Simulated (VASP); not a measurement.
Input of a VASP 6.6.1 run:

Contents of INCAR:

```
SYSTEM = KLuS2
ALGO = Normal
EDIFF = 1E-6
ENCUT = 520
GGA = PS
ISIF = 2
ISMEAR = 0
LASPH = .True.
LCHARG = .False.
LREAL = .False.
LWAVE = .False.
NBANDS = 31
NELM = 100
PREC = Accurate
SIGMA = 0.1
```

The input KPOINTS:

```
k-points
0
Gamma
  6 6 6
  0 0 0
```

POSCAR

```
KLuS2
1.0
    1.9745000000      1.1399781065      7.2903333333
   -1.9745000000      1.1399781065      7.2903333333
    0.0000000000     -2.2799562130      7.2903333333
K Lu S
1 1 2
Direct
    0.0000000000      0.0000000000      0.0000000000
    0.5000000000      0.5000000000      0.5000000000
    0.2336900000      0.2336900000      0.2336900000
    0.7663100000      0.7663100000      0.7663100000
```

Potentials or basis: VASP PAW PBE potentials, release 64 (K_sv, Lu, S).

Launch:

```sh
$ cat potpaw_PBE.64/K_sv/POTCAR potpaw_PBE.64/Lu/POTCAR potpaw_PBE.64/S/POTCAR > POTCAR
$ mpirun -np 1 vasp_std > vasp.out
```

Problem. What does it give for the band gap on the k mesh?

Solution. 2.16 eV, indirect (least direct gap 3.01 eV).

Problem. Predict the largest force.

Solution. 0.181 eV/Å.

Problem. Predict the pressure.

Solution. -1.5 GPa.

Forces in eV/Å, atoms in the order of the input:
```
K    0.000  0.000  0.000
Lu   0.000  0.000  0.000
S    0.000  0.000 -0.181
S    0.000  0.000  0.181
```

Caveat: the PAW data sets were made with another functional, which shifts forces and pressure a little; spin-orbit coupling is left out, which moves the levels of the heavy elements. A k mesh can miss the band edges.

The PBEsol single point behind this (4 atoms in its input) took 3.8 min of wall time on one MPI rank of Intel Xeon Platinum 8375C (Ice Lake). The host was shared with other jobs.
